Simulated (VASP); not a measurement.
# GaP, energy and pressure at two fixed cells: which settings are enough?

GaP, R3m (no. 160), 2 atoms in the cell. AM05; PAW potentials Ga_d, P (PBE set). VASP 6.6.1.

Wanted: energy difference within 1 meV/atom; pressure within 0.1 GPa; forces within 0.005 eV/Å; gap on the mesh within 0.01 eV.

Second cell: the displaced cell, volume scaled by 1.03.

The series start from ENCUT (eV): 520; k mesh: 6 x 6 x 6; PREC and ADDGRID: Accurate; LASPH: yes; EDIFF (eV): 1e-7; ALGO and mixing: Normal; LREAL: no; GGA_COMPAT: no. Each series keeps the choices made before it, and each single choice may use up half of a tolerance. Times cover all steps of a run.

## ENCUT (eV)

| ENCUT (eV) | Energy difference (meV/atom) | Pressure (GPa) | Forces, largest deviation (eV/Å) | Gap on the mesh (eV) | Time (s) |
|---|---|---|---|---|---|
| 300 | 5.4 | -0.40 | 0.0002 | 1.493 | 12 |
| 350 | 5.4 | -0.43 | 0.0000 | 1.492 | 11 |
| 400 | 5.4 | -0.47 | 0.0000 | 1.491 | 15 |
| 450 | 5.3 | -0.35 | 0.0001 | 1.491 | 17 |
| 520 | 5.3 | -0.25 | 0.0001 | 1.491 | 22 |
| 600 | 5.3 | -0.27 | 0.0000 | 1.491 | 19 |
| 700 | 5.3 | -0.25 | 0.0000 | 1.491 | 27 |
| 800 (reference) | 5.3 | -0.24 | 0.0000 | 1.491 | 23 |

Chosen: 520, the loosest value from which every tighter one stays within half of the tolerance.

## k mesh

| k mesh | Energy difference (meV/atom) | Pressure (GPa) | Forces, largest deviation (eV/Å) | Gap on the mesh (eV) | Time (s) |
|---|---|---|---|---|---|
| 4 x 4 x 4 | 3.8 | 0.17 | 0.0046 | 1.470 | 12 |
| 6 x 6 x 6 | 5.3 | -0.25 | 0.0008 | 1.491 | 22 |
| 8 x 8 x 8 | 5.4 | -0.28 | 0.0001 | 1.494 | 26 |
| 10 x 10 x 10 (reference) | 5.4 | -0.28 | 0.0000 | 1.463 | 50 |

Chosen: 10 x 10 x 10; the next looser run is off by more than half of the tolerance, so convergence isn't shown beyond this value.

## PREC and ADDGRID

| PREC and ADDGRID | Energy difference (meV/atom) | Pressure (GPa) | Forces, largest deviation (eV/Å) | Gap on the mesh (eV) | Time (s) |
|---|---|---|---|---|---|
| Low | 5.5 | -0.32 | 0.0006 | 1.464 | 18 |
| Normal | 5.4 | -0.28 | 0.0000 | 1.463 | 22 |
| Accurate | 5.4 | -0.28 | 0.0000 | 1.463 | 50 |
| Accurate, ADDGRID (reference) | 5.4 | -0.28 | 0.0000 | 1.463 | 49 |

Chosen: Low.

## LASPH

| LASPH | Energy difference (meV/atom) | Pressure (GPa) | Forces, largest deviation (eV/Å) | Gap on the mesh (eV) | Time (s) |
|---|---|---|---|---|---|
| no | 5.5 | -0.33 | 0.0007 | 1.464 | 18 |
| yes (reference) | 5.5 | -0.32 | 0.0000 | 1.464 | 18 |

Chosen: no.

## EDIFF (eV)

| EDIFF (eV) | Energy difference (meV/atom) | Pressure (GPa) | Forces, largest deviation (eV/Å) | Gap on the mesh (eV) | Time (s) |
|---|---|---|---|---|---|
| 0.0001 | 5.5 | 0.11 | 0.0003 | 1.459 | 14 |
| 1e-5 | 5.5 | -0.38 | 0.0000 | 1.464 | 14 |
| 1e-6 | 5.5 | -0.39 | 0.0000 | 1.464 | 16 |
| 1e-7 | 5.5 | -0.33 | 0.0000 | 1.464 | 18 |
| 1e-8 (reference) | 5.5 | -0.33 | 0.0000 | 1.464 | 20 |

Chosen: 1e-7.

## ALGO and mixing

| ALGO and mixing | Energy difference (meV/atom) | Pressure (GPa) | Forces, largest deviation (eV/Å) | Gap on the mesh (eV) | Time (s) |
|---|---|---|---|---|---|
| Normal | 5.5 | -0.33 | 0.0000 | 1.464 | 18 |
| Fast | 5.5 | -0.33 | 0.0000 | 1.464 | 22 |
| All | 5.5 | -0.34 | 0.0000 | 1.464 | 19 |
| Damped, TIME 0.4 | 5.5 | -0.33 | 0.0000 | 1.464 | 27 |

Chosen: Normal; no other choice that stays within half of the tolerance saves 30 % of the time.

## LREAL

| LREAL | Energy difference (meV/atom) | Pressure (GPa) | Forces, largest deviation (eV/Å) | Gap on the mesh (eV) | Time (s) |
|---|---|---|---|---|---|
| no | 5.5 | -0.33 | 0.0000 | 1.464 | 18 |
| Auto | 1.3 | 0.30 | 0.0476 | 1.468 | 28 |

Chosen: no.

## GGA_COMPAT

| GGA_COMPAT | Energy difference (meV/atom) | Pressure (GPa) | Forces, largest deviation (eV/Å) | Gap on the mesh (eV) | Time (s) |
|---|---|---|---|---|---|
| no | 5.5 | -0.33 | 0.0000 | 1.464 | 18 |
| yes | 5.5 | -0.33 | 0.0017 | 1.463 | 19 |

Chosen: no.

## All choices together

| Input | Energy difference (meV/atom) | Pressure (GPa) | Forces, largest deviation (eV/Å) | Gap on the mesh (eV) | Time (s) |
|---|---|---|---|---|---|
| program defaults, coarse mesh (naive) | 3.7 | -0.51 | 0.0045 | 1.471 | 2.6 |
| chosen settings | 5.5 | -0.33 | 0.0012 | 1.464 | 18 |
| reference settings throughout | 5.4 | -0.27 | 0.0000 | 1.463 | 83 |

The chosen settings stay within the tolerance of the reference run, but the reference itself isn't shown to be converged in: k mesh.

Values of the reference run: Forces: 0.3083, 0.3083, 0.3083, -0.3083, -0.3083, -0.3083 eV/Å.

## The input

INCAR:
```
SYSTEM = GaP
PREC     = Low            ! precision mode
ENCUT    = 520            ! plane-wave cutoff, eV
EDIFF    = 1E-7           ! SCF threshold, eV
ISMEAR   = 0              ! smearing method
SIGMA    = 0.02           ! smearing width, eV
LREAL    = .FALSE.        ! projectors in reciprocal space
LASPH    = .FALSE.        ! aspherical terms in the spheres
GGA_COMPAT= .FALSE.      
ALGO     = Normal         ! electronic algorithm
NELM     = 150            ! most SCF steps
ISIF     = 2              ! what is computed and relaxed
LWAVE    = .FALSE.        ! write WAVECAR
LCHARG   = .FALSE.        ! write CHGCAR
GGA      = AM             ! functional
NBANDS   = 16             ! bands
KPAR     = 2             
```

KPOINTS:
```
Automatic mesh
0
Gamma
  10 10 10
  0 0 0
```

POSCAR.step1:
```
GaP
1.0
    0.0000000000      2.7522344282      2.7522344282
    2.7522344282      0.0000000000      2.7522344282
    2.7522344282      2.7522344282      0.0000000000
Ga P
1 1
Direct
    0.0000000000      0.0000000000      0.0000000000
    0.7552963100      0.7552963100      0.7552963100
```

POSCAR.step2:
```
GaP
1.0
    0.0000000000      2.7252500000      2.7252500000
    2.7252500000      0.0000000000      2.7252500000
    2.7252500000      2.7252500000      0.0000000000
Ga P
1 1
Direct
    0.0000000000      0.0000000000      0.0000000000
    0.7552963100      0.7552963100      0.7552963100
```

Commands (each step's output is kept before the next begins):
```
cat potpaw_PBE.64/Ga_d/POTCAR potpaw_PBE.64/P/POTCAR > POTCAR
cp POSCAR.step1 POSCAR
mpirun -np 2 vasp_std > vasp.out
rm WAVECAR CHG
cp POSCAR.step2 POSCAR
mpirun -np 2 vasp_std > vasp.out
```

Limits: One atom is displaced by 0.05 Å on purpose; pressure, forces and gap belong to that cell (POSCAR.step2), and the energy difference is that of POSCAR.step1 less this one.

The chosen input took VASP 6.6.1 18 s on 2 cores (Intel Xeon 6975P-C (Granite Rapids)), a shared host.

## An input that fails: cutoff far too low

It runs to its end, but against the unchanged starting input it is off by 6.7 meV/atom in the energy difference, 234.32 GPa in the pressure, 0.0097 eV/Å in the forces, 0.078 eV in the gap on the mesh.

Changes against the starting input:
```
(all steps)
- ENCUT = 520
+ ENCUT = 150
```
